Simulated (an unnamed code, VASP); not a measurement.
**Cross-check of TiFe between VASP and the unnamed code**

Aim: how closely do two programs agree when they are given the same cell, functional and k mesh? The cell comes out of the VASP series on this material, whose earlier steps may have relaxed, scaled or displaced it; both programs get it as it stands.

Calculated with the unnamed code; plane waves, with VASP 6.6.1 beside it; relaxation of cell and atoms at PBEsol.

### 1. The starting structure

It takes space group Pm-3m (No. 221, cubic). Conventional cell: a = 2.912 Å, b = 2.912 Å, c = 2.912 Å, α = 90.00°, β = 90.00°, γ = 90.00°. Nearest to Fe lie 8 Ti at 2.52 Å. Nearest to Ti lie 8 Fe at 2.52 Å. Farther neighbours are not listed.

### 2. VASP: relaxation of cell and atoms, PBEsol

The relaxed volume is the usual yardstick between codes: its relative difference is about their pressure difference at one cell divided by the bulk modulus.

Lines of VASP's logs that name or quote its potential files are left out.

Contents of INCAR:

```
SYSTEM = TiFe
PREC = Accurate
ENCUT = 450
EDIFF = 1E-06
NELM = 100
ISMEAR = 1
SIGMA = 0.1
LREAL = .FALSE.
ALGO = Normal
GGA = PS
ISPIN = 2
MAGMOM = 3 1
LMAXMIX = 4
LORBIT = 11
LWAVE = .FALSE.
LCHARG = .FALSE.
KPAR = 2
IBRION = 2
NSW = 50
ISIF = 3
EDIFFG = -0.01
```

Contents of POSCAR:

```
TiFe
1.0
    2.9120113584      0.0000000000      0.0000000000
    0.0000000000      2.9120113584      0.0000000000
    0.0000000000      0.0000000000      2.9120113584
Fe Ti
1 1
Direct
    0.0000000000      0.0000000000      0.0000000000
    0.5000000000      0.5000000000      0.5000000000
```

Contents of KPOINTS:

```
Automatic mesh
0
Gamma
10 10 10
0 0 0
```

PAW data sets: Fe and Ti_sv (PBE family, release 64).

On the command line:

```sh
> mpirun -np 2 vasp_std
```

Numbers of over 12 decimals in the logs are rounded to 6 here.

The program printed:

```text
[banner, memory and clock lines left out]
running    2 mpi-ranks, on    1 nodes
 distrk:  each k-point on    1 cores,    2 groups
 distr:  one band on    1 cores,    1 groups

 POSCAR found type information on POSCAR FeTi
 POSCAR found :  2 types and       2 ions
|                                                                             |
|               ----> ADVICE to this user running VASP <----                  |
|                                                                             |
|     You enforced a specific xc type in the INCAR file but a different       |
|     [... a line on the potential file left out ...]
|     I HOPE YOU KNOW WHAT YOU ARE DOING!                                     |
|                                                                             |

 LDA part: xc-table for (Slater+PW92), standard interpolation
 POSCAR, INCAR and KPOINTS ok, starting setup
 FFT: planning ... GRIDC
 FFT: planning ... GRID_SOFT
 FFT: planning ... GRID
 WAVECAR not read
 entering main loop
       N       E                     dE             d eps       ncg     rms          rms(c)
DAV:   1     0.145696210668E+03    0.14570E+03   -0.96128E+03  3664   0.147E+03
DAV:   2    -0.713969998743E+01   -0.15284E+03   -0.14799E+03  3856   0.352E+02
DAV:   3    -0.190628723608E+02   -0.11923E+02   -0.11754E+02  5824   0.918E+01
DAV:   4    -0.195330236836E+02   -0.47015E+00   -0.46958E+00  4168   0.143E+01
DAV:   5    -0.195480517842E+02   -0.15028E-01   -0.15028E-01  4968   0.259E+00    0.205E+01
DAV:   6    -0.209627155175E+02   -0.14147E+01   -0.25079E+01  3696   0.670E+01    0.172E+01
DAV:   7    -0.192097140661E+02    0.17530E+01   -0.25460E+01  4720   0.543E+01    0.131E+01
DAV:   8    -0.182365796036E+02    0.97313E+00   -0.46811E+00  4856   0.230E+01    0.329E+00
DAV:   9    -0.182089187853E+02    0.27661E-01   -0.14057E-01  4440   0.384E+00    0.206E+00
DAV:  10    -0.182153414859E+02   -0.64227E-02   -0.14227E-01  4776   0.364E+00    0.104E+00
DAV:  11    -0.182116462765E+02    0.36952E-02   -0.15616E-02  4440   0.149E+00    0.288E-01
DAV:  12    -0.182118901842E+02   -0.24391E-03   -0.24491E-03  4528   0.577E-01    0.115E-01
DAV:  13    -0.182118319131E+02    0.58271E-04   -0.18059E-04  4944   0.156E-01    0.618E-02
DAV:  14    -0.182118132117E+02    0.18701E-04   -0.18792E-05  5016   0.412E-02    0.335E-02
DAV:  15    -0.182118081873E+02    0.50244E-05   -0.28567E-05  4664   0.539E-02    0.166E-02
DAV:  16    -0.182118086262E+02   -0.43897E-06   -0.32291E-06  2728   0.178E-02
   1 F= -.18211809E+02 E0= -.18211637E+02  d E =-.182118E+02  mag=     0.0025
 curvature:   0.00 expect dE= 0.000E+00 dE for cont linesearch  0.000E+00
 trial: gam= 0.00000 g(F)=  0.000E+00 g(S)=  0.363E-04 ort = 0.000E+00 (trialstep = 0.100E+01)
 search vector abs. value=  0.363E-04
 bond charge predicted
       N       E                     dE             d eps       ncg     rms          rms(c)
DAV:   1    -0.182124330097E+02   -0.62482E-03   -0.15024E-02  3648   0.177E+00    0.236E-01
DAV:   2    -0.182126623092E+02   -0.22930E-03   -0.72803E-03  4096   0.109E+00    0.360E-01
DAV:   3    -0.182119070872E+02    0.75522E-03   -0.55174E-03  5088   0.837E-01    0.133E-01
DAV:   4    -0.182117849115E+02    0.12218E-03   -0.38898E-04  4992   0.204E-01    0.242E-02
DAV:   5    -0.182117935034E+02   -0.85919E-05   -0.26480E-05  5336   0.303E-02    0.204E-02
DAV:   6    -0.182118007335E+02   -0.72301E-05   -0.15266E-05  5760   0.225E-02    0.127E-02
DAV:   7    -0.182118030949E+02   -0.23614E-05   -0.60038E-06  4184   0.193E-02    0.275E-03
DAV:   8    -0.182118031903E+02   -0.95379E-07   -0.73454E-07  2408   0.684E-03
   2 F= -.18211803E+02 E0= -.18211629E+02  d E =0.543595E-05  mag=     0.0007
 trial-energy change:    0.000005  1 .order    0.000003   -0.000036    0.000043
 step:   0.4584(harm=  0.4584)  dis= 0.00000  next Energy=   -18.211817 (dE=-0.833E-05)
 bond charge predicted
       N       E                     dE             d eps       ncg     rms          rms(c)
DAV:   1    -0.182120050360E+02   -0.20194E-03   -0.43993E-03  3648   0.956E-01    0.127E-01
DAV:   2    -0.182120553994E+02   -0.50363E-04   -0.20642E-03  4104   0.583E-01    0.187E-01
DAV:   3    -0.182118536699E+02    0.20173E-03   -0.15888E-03  5104   0.449E-01    0.752E-02
DAV:   4    -0.182118142329E+02    0.39437E-04   -0.12360E-04  4960   0.115E-01    0.123E-02
DAV:   5    -0.182118163338E+02   -0.21008E-05   -0.74590E-06  4832   0.168E-02    0.111E-02
DAV:   6    -0.182118179361E+02   -0.16023E-05   -0.43144E-06  4768   0.110E-02    0.648E-03
DAV:   7    -0.182118182928E+02   -0.35669E-06   -0.15562E-06  3192   0.970E-03
   3 F= -.18211818E+02 E0= -.18211644E+02  d E =-.966653E-05  mag=     0.0002
 curvature:  -0.23 expect dE=-0.998E-06 dE for cont linesearch -0.998E-06
 trial: gam= 0.00000 g(F)=  0.122E-63 g(S)=  0.435E-05 ort =-0.126E-04 (trialstep = 0.892E+00)
 search vector abs. value=  0.435E-05
 reached required accuracy - stopping structural energy minimisation
```

From OUTCAR (step 2):

```text
ion  position               nearest neighbor table
   1  0.000  0.000  0.000-   2 2.52   2 2.52   2 2.52   2 2.52   2 2.52   2 2.52   2 2.52   2 2.52

  LATTYP: Found a simple cubic cell.
 ALAT       =     2.9120113584

 Subroutine GETGRP returns: Found 48 space group operations
 (whereof 48 operations were pure point group operations)

The static configuration has the point symmetry O_h .

 Found     56 irreducible k-points:

   k-points           NKPTS =     56   k-points in BZ     NKDIM =     56   number of bands    NBANDS=     16

   dimension x,y,z NGX =    20 NGY =   20 NGZ =   20
   dimension x,y,z NGXF=    40 NGYF=   40 NGZF=   40

   ENCUT  =  450.0 eV  33.07 Ry    5.75 a.u.   5.04  5.04  5.04*2*pi/ulx,y,z

   NELECT =      20.0000    total number of electrons

 k-points in reciprocal lattice and weights: Automatic mesh
   0.00000000  0.00000000  0.00000000       0.001
   0.10000000  0.00000000  0.00000000       0.006
   0.20000000  0.00000000  0.00000000       0.006
   0.30000000  0.00000000  0.00000000       0.006
   0.40000000  0.00000000  0.00000000       0.006
   0.50000000  0.00000000  0.00000000       0.003
   0.10000000  0.10000000  0.00000000       0.012
   0.20000000  0.10000000  0.00000000       0.024
   0.30000000  0.10000000  0.00000000       0.024
[...]
0.50000000  0.50000000  0.40000000       0.006
   0.50000000  0.50000000  0.50000000       0.001

 average (electrostatic) potential at core
       1 -40.2222       2 -71.6738

 E-fermi :   8.8428

 spin component 1
 k-point     1 :       0.0000    0.0000    0.0000
  band No.  band energies     occupation
    ...
      6       4.8270      1.00000
      7       4.8270      1.00000
      8       7.7788      1.00000
      9       7.7788      1.00000
     10       7.7788      1.00000
     11      10.1438     -0.00000
     12      10.1438     -0.00000
     13      12.2112      0.00000
     14      12.2112      0.00000
     15      12.2112      0.00000
    ...

 k-point     2 :       0.1000    0.0000    0.0000
  band No.  band energies     occupation
    ...
      6       4.9302      1.00000
      7       4.9422      1.00000
      8       7.7633      1.00000
      9       7.7633      1.00000
     10       7.8264      1.00000
     11      10.0112     -0.00000
     12      10.1936     -0.00000
     13      11.8983      0.00000
     14      11.8983      0.00000
     15      12.1499      0.00000
    ...

 k-point     3 :       0.2000    0.0000    0.0000
  band No.  band energies     occupation
    ...
      6       5.2303      1.00000
      7       5.2333      1.00000
      8       7.7306      1.00000
      9       7.7306      1.00000
     10       7.9578      1.00000
     11       9.6318     -0.00000
     12      10.2988     -0.00000
     13      11.2019      0.00000
     14      11.2019      0.00000
     15      11.9827      0.00000
    ...

 k-point     4 :       0.3000    0.0000    0.0000
  band No.  band energies     occupation
    ...
      6       5.5355      1.00000
      7       5.6946      1.00000
      8       7.7096      1.00000
      9       7.7096      1.00000
     10       8.1367      1.00000
     11       9.0656     -0.00359
     12      10.2947     -0.00000
     13      10.4802     -0.00000
     14      10.4802     -0.00000
     15      11.7593      0.00000
    ...

 k-point     5 :       0.4000    0.0000    0.0000
  band No.  band energies     occupation
    ...
      7       6.2358      1.00000
      8       7.7152      1.00000
      9       7.7152      1.00000
     10       8.2990      1.00000
     11       8.4387      1.00000
     12       9.9532     -0.00000
     13       9.9532     -0.00000
     14       9.9934     -0.00000
     15      11.5609      0.00000
     16      13.5732      0.00000

 k-point     6 :       0.5000    0.0000    0.0000
  band No.  band energies     occupation
    ...
      7       6.5522      1.00000
      8       7.7251      1.00000
      9       7.7251      1.00000
     10       8.0889      1.00000
     11       8.3664      1.00000
     12       9.7508     -0.00000
     13       9.7577     -0.00000
     14       9.7577     -0.00000
     15      11.4797      0.00000
     16      13.3553      0.00000

  Total        0.0077568      0.0077568      0.0077568     -0.0000000     -0.0000000      0.0000000
  in kB        0.5036572      0.5036572      0.5036572     -0.0000000     -0.0000000      0.0000000
  external PRESSURE =       0.5036572 kB  Pullay stress =       0.0000000 kB

  energy-cutoff  :      450.00
  volume of cell :       24.67
      direct lattice vectors                 reciprocal lattice vectors
     2.911289707 -0.000000000  0.000000000     0.343490377  0.000000000 -0.000000000
    -0.000000000  2.911289707  0.000000000     0.000000000  0.343490377 -0.000000000
     0.000000000  0.000000000  2.911289707    -0.000000000 -0.000000000  0.343490377

 POSITION                                       TOTAL-FORCE (eV/Angst)
 -----------------------------------------------------------------------------------
      0.00000      0.00000      0.00000         0.000000      0.000000      0.000000
      1.45564      1.45564      1.45564        -0.000000      0.000000      0.000000
 -----------------------------------------------------------------------------------
    total drift:                               -0.000000      0.000000      0.000000

  FREE ENERGIE OF THE ION-ELECTRON SYSTEM (eV)
  ---------------------------------------------------
  free  energy   TOTEN  =       -18.2118182928 eV

  energy  without entropy=      -18.2112954561  energy(sigma->0) =      -18.21164401

 reached required accuracy - stopping structural energy minimisation

 total charge
# of ion       s       p       d       tot
------------------------------------------
    1        0.531   0.515   6.419   7.466
    2        2.276   6.218   1.947  10.441
--------------------------------------------------
tot          2.807   6.733   8.366  17.907

 magnetization (x)
# of ion       s       p       d       tot
------------------------------------------
    1       -0.000  -0.000   0.001   0.001
    2       -0.000  -0.000  -0.000  -0.000
--------------------------------------------------
tot         -0.000  -0.000   0.000   0.000

[... 6 further parts left out ...]
```

The moments of the start collapse, so the state is non-magnetic; other starts or orders were not tried. LASPH is off, so gradient terms of the non-spherical density inside the spheres are left out; for open d or f shells this can shift gaps and moments.

(Continued in part 2 of 2.)

[Lines on the potential files, build, host, timing and source positions are cut from VASP's logs without a mark.]

[Logs are printed without paths, hosts, clocks, repeated set-up lines and the standing remarks that a program may print on its own settings, such as how far it seeks lower states.]

[Hosts, paths, dates, database ids (printed as entryN), source tags and the programs' standing remarks are cut or masked in the printed files.]
